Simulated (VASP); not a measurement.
# LiInPt (Pm) in VASP: single point with PBEsol

Aim: the single point of LiInPt with PBEsol.

All numbers are computed with VASP 6.6.1; they aren't measurements. Logs are shortened: lines on timing, memory, paths and dates and some standing lists are left out, and cuts for length are marked.

## (1) The cell of the first run

The structure is monoclinic, space group Pm (No. 6). Conventional cell: a = 4.344 Å, b = 2.921 Å, c = 4.441 Å, α = 90.00°, β = 117.84°, γ = 90.00°. Li (site symmetry m) has 3 Pt at 2.51 to 2.62 Å and 6 In at 2.90 to 3.00 Å and 2 Li at 2.92 Å within 3.3 Å. In (site symmetry m) has 6 Li at 2.90 to 3.00 Å and 6 Pt at 2.90 to 3.00 Å and 2 In at 2.92 Å within 3.8 Å. Pt (site symmetry m) has 3 Li at 2.51 to 2.62 Å and 6 In at 2.90 to 3.00 Å and 2 Pt at 2.92 Å within 3.3 Å.

## (2) Single point, PBEsol

File INCAR:

```
PREC     = Accurate       # precision mode
ENCUT    = 520            # plane-wave cutoff, eV
EDIFF    = 1E-6           # SCF threshold, eV
ISMEAR   = -1             # smearing method
SIGMA    = 0.15           # smearing width, eV
LREAL    = F              # projectors in reciprocal space
LASPH    = T              # aspherical terms in the spheres
NELM     = 80             # most SCF steps
ALGO     = Normal         # electronic algorithm
ISIF     = 2              # what is computed and relaxed
LWAVE    = F              # write WAVECAR
LCHARG   = T              # write CHGCAR
GGA      = PS             # functional
LELF     = T              # ELF
LVHAR    = T            
NBANDS   = 20             # bands
```

File KPOINTS:

```
Automatic mesh
0
Gamma
  9 9 12
```

File POSCAR:

```
LiInPt
1.0
    4.4398300000      0.1109957500      0.0000000000
   -2.1237947500      3.7895120000      0.0000000000
    0.0000000000      0.0000000000      2.9206000000
Li In Pt
1 1 1
Direct
    0.0000000000      0.0000000000      0.0000000000
    0.3333333333      0.6666666667      0.5000000000
    0.6666666667      0.3333333333      0.0000000000
```

Potentials or basis: VASP PAW PBE potentials, release 64 (Li_sv, In_d, Pt).

Command:

```sh
$ cat potpaw_PBE.64/Li_sv/POTCAR potpaw_PBE.64/In_d/POTCAR potpaw_PBE.64/Pt/POTCAR > POTCAR
$ mpirun -np 1 vasp_std > vasp.out
```

OUTCAR:

```text
PREC = Accurate
   ENCUT = 520
   EDIFF = 1E-6
   ISMEAR = -1
   LREAL = F
   LASPH = T
   NELM = 80
   ISIF = 2
   GGA = PS

 ion  position               nearest neighbor table
   1  0.000  0.000  0.000-   3 2.51   3 2.56   3 2.62   2 2.90   2 2.90   2 2.95   2 2.95   2 3.00
                             2 3.00
   2  0.333  0.667  0.500-   1 2.90   1 2.90   3 2.90   3 2.90   3 2.95   3 2.95   1 2.95   1 2.95
                             3 3.00   3 3.00   1 3.00   1 3.00
   3  0.667  0.333  0.000-   1 2.51   1 2.56   1 2.62   2 2.90   2 2.90   2 2.95   2 2.95   2 3.00
                             2 3.00

  Warning from LATTYP: Monoclinic adjustment (A1->A3, A2->A1, A3->A2)!
  LATTYP: Found a simple monoclinic cell.
 ALAT       =     4.3440655311
 B/A-ratio  =     0.6723195079
 C/A-ratio  =     1.0223642342
 COS(beta)  =    -0.4669411988

  Lattice vectors:

 A1 = (  -2.1237947500,   3.7895120000,   0.0000000000)
 A2 = (   0.0000000000,   0.0000000000,   2.9206000000)
 A3 = (   4.4398300000,   0.1109957500,   0.0000000000)

Analysis of symmetry for initial positions (statically):
=====================================================================
 Subroutine PRICEL returns:
 Original cell was already a primitive cell.

 Routine SETGRP: Setting up the symmetry group for a
 simple monoclinic supercell.

 Subroutine GETGRP returns: Found  2 space group operations
 (whereof  2 operations were pure point group operations)
 out of a pool of  4 trial point group operations.

The static configuration has the point symmetry C_1h.

Analysis of symmetry for dynamics (positions and initial velocities):
=====================================================================
 Subroutine PRICEL returns:
 Original cell was already a primitive cell.

 Routine SETGRP: Setting up the symmetry group for a
 simple monoclinic supercell.

 Subroutine GETGRP returns: Found  2 space group operations
 (whereof  2 operations were pure point group operations)
 out of a pool of  4 trial point group operations.

The dynamic configuration has the point symmetry C_1h.

 Subroutine INISYM returns: Found  2 space group operations
 (whereof  2 operations are pure point group operations),
 and found     1 'primitive' translations

----------------------------------------------------------------------------------------

                                     Primitive cell
[... 84 lines left out ...]
   PREC   = accura    normal or accurate (medium, high low for compatibility)
   ISTART =      0    job   : 0-new  1-cont  2-samecut
   ICHARG =      2    charge: 1-file 2-atom 10-const
   ISPIN  =      1    spin polarized calculation?
   LNONCOLLINEAR =      F non collinear calculations
   LSORBIT =      F    spin-orbit coupling
   LASPH  =      T    aspherical Exc in radial PAW
   ENCUT  =  520.0 eV  38.22 Ry    6.18 a.u.   8.26  8.08  5.43*2*pi/ulx,y,z
   NELM   =     80;   NELMIN=  2; NELMDL= -5     # of ELM steps
   EDIFF  = 0.1E-05   stopping-criterion for ELM
   LREAL  =      F    real-space projection
   EDIFFG = 0.1E-04   stopping-criterion for IOM
   NSW    =      0    number of steps for IOM
   IBRION =     -1    ionic relax: 0-MD 1-quasi-New 2-CG
   NFREE  =      0    steps in history (QN), initial steepest desc. (CG)
   ISIF   =      2    stress and relaxation
   ISYM   =      2    0-nonsym 1-usesym 2-fastsym
   POTIM  = 0.5000    time-step for ionic-motion
   TEBEG  =    0.0;   TEEND  =   0.0 temperature during run
   PSTRESS=    0.0 pullay stress
   NELECT =      26.0000    total number of electrons
   NUPDOWN=      -1.0000    fix difference up-down
   EMIN   =  10.00;   EMAX   =-10.00  energy-range for DOS
   EFERMI =   0.00;   METHOD = LEGACY
   ISMEAR =    -1;   SIGMA  =   0.15  broadening in eV -4-tet -1-fermi 0-gaus
   EFERMI_NEDOS =   21; number of points for ismear=-14 and -15
   IALGO  =     38    algorithm
   IMIX   =      4    mixing-type and parameters
     AMIX     =   0.40;   BMIX     =  1.00
     AMIX_MAG =   1.60;   BMIX_MAG =  1.00
  volume/ion in A,a.u.               =      16.61       112.08
  Fermi-wavevector in a.u.,A,eV,Ry     =   1.317987  2.490634 23.634544  1.737090
  Thomas-Fermi vector in A             =   2.447989
   LORBIT       =      0    0 simple, 1 ext, 2 COOP (PROOUT), +10 PAW based schemes
   GGA     = PS    functional components
   LHFCALC =     F    Hartree Fock is set to
   AEXX    =    0.0000 exact exchange contribution
   IVDW    =     0    specifies the selected vdW correction
   LEPSILON=     F    determine dielectric tensor
   LRPA    =     F    only Hartree local field effects (RPA)
 non-spin polarized calculation
  energy-cutoff  :      520.00
  volume of cell :       49.83
 maximum number of plane-waves:      1358
 NGX is ok and might be reduce to    36
   NGX = 17   NGY = 17   NGZ = 11

 number of electron      25.9999988 magnetization

 Free energy of the ion-electron system (eV)
  ---------------------------------------------------
  ext. energy  EPLUGINS =         0.00000000
  ---------------------------------------------------
  free energy    TOTEN  =       -13.43917438 eV

  energy without entropy =      -13.37921171  energy(sigma->0) =      -13.40919305

 E-fermi :   7.8171     XC(G=0): -11.2236

 val. band max:        7.7830665291   @ k =  -0.1111   0.3333   0.0833
 cond. band min:       7.8332420936   @ k =   0.2222   0.1111   0.3333
 fundamental gap:      0.0501755646
 Fermi energy:         7.8171128353

 k-point     1 :       0.0000    0.0000    0.0000
  band No.  band energies     occupation
      1     -37.3276      2.00000
      2      -7.1362      2.00000
      3      -6.6362      2.00000
      4      -6.6361      2.00000
      5      -6.4642      2.00000
      6      -6.4505      2.00000
[... 541 lines left out ...]
     19      18.9841      0.00000
     20      21.1372      0.00000

 [... further k-points ...]
[... 5 lines left out ...]
  --------------------------------------------------------------------------------------
  -------------------------------------------------------------------------------------
  Total       -1.2407828     -1.3514262     -2.1950679     -0.7694164      0.0000000      0.0000000
  in kB      -39.8971585    -43.4548774    -70.5820331    -24.7404524      0.0000000      0.0000000
  external PRESSURE =     -51.3113563 kB  Pullay stress =       0.0000000 kB

 VOLUME and BASIS-vectors are now :
 -----------------------------------------------------------------------------
  energy-cutoff  :      520.00
  volume of cell :       49.83
      direct lattice vectors                 reciprocal lattice vectors
     4.439830000  0.110995750  0.000000000     0.222121701  0.124485924  0.000000000
    -2.123794750  3.789512000  0.000000000    -0.006506000  0.260239997  0.000000000
     0.000000000  0.000000000  2.920600000     0.000000000  0.000000000  0.342395398

 POSITION                                       TOTAL-FORCE (eV/Angst)
 -----------------------------------------------------------------------------------
      0.00000      0.00000      0.00000         0.057773     -0.005878      0.000000
      0.06408      2.56334      1.46030         0.018641      0.008463      0.000000
      2.25196      1.33717      0.00000        -0.076414     -0.002585      0.000000
 -----------------------------------------------------------------------------------
    total drift:                               -0.000479      0.000123     -0.000000

  FREE ENERGIE OF THE ION-ELECTRON SYSTEM (eV)
  ---------------------------------------------------
  free  energy   TOTEN  =       -13.4391743814 eV

  energy  without entropy=      -13.3792117138  energy(sigma->0) =      -13.40919305
```

It took 96 s on 1 thread of Intel Xeon Platinum 8488C (Sapphire Rapids), shared host; peak memory 0.42 GiB.

What came out:

```
Free energy            : -13.4392 eV
Largest force          : 0.076 eV/Å
Band gap on the k mesh : zero (band 13 reaches 10.69 eV, above the bottom of band 14 at 6.14 eV)
```

Forces in eV/Å, atoms in the order of the input:
```
Li   0.058 -0.006  0.000
In   0.019  0.008  0.000
Pt  -0.076 -0.003  0.000
```

Levels at points of the mesh, in eV from the Fermi level:
```tsv
k point	band 11	band 12	band 13	band 14	band 15	band 16
(0.00, 0.00, 0.00)	-1.66	-1.63	1.97	2.30	2.83	4.49
(0.00, 0.00, 0.50)	-2.84	-2.77	0.61	4.89	5.21	5.89
```

Caveat: the cutoff is under 1.25 times the usual one of these potentials, so pressure, stress and relaxed cells hold a basis-set (Pulay) error; the PAW data sets were made with another functional, which shifts forces and pressure a little; spin-orbit coupling is left out, which moves the levels of the heavy elements.
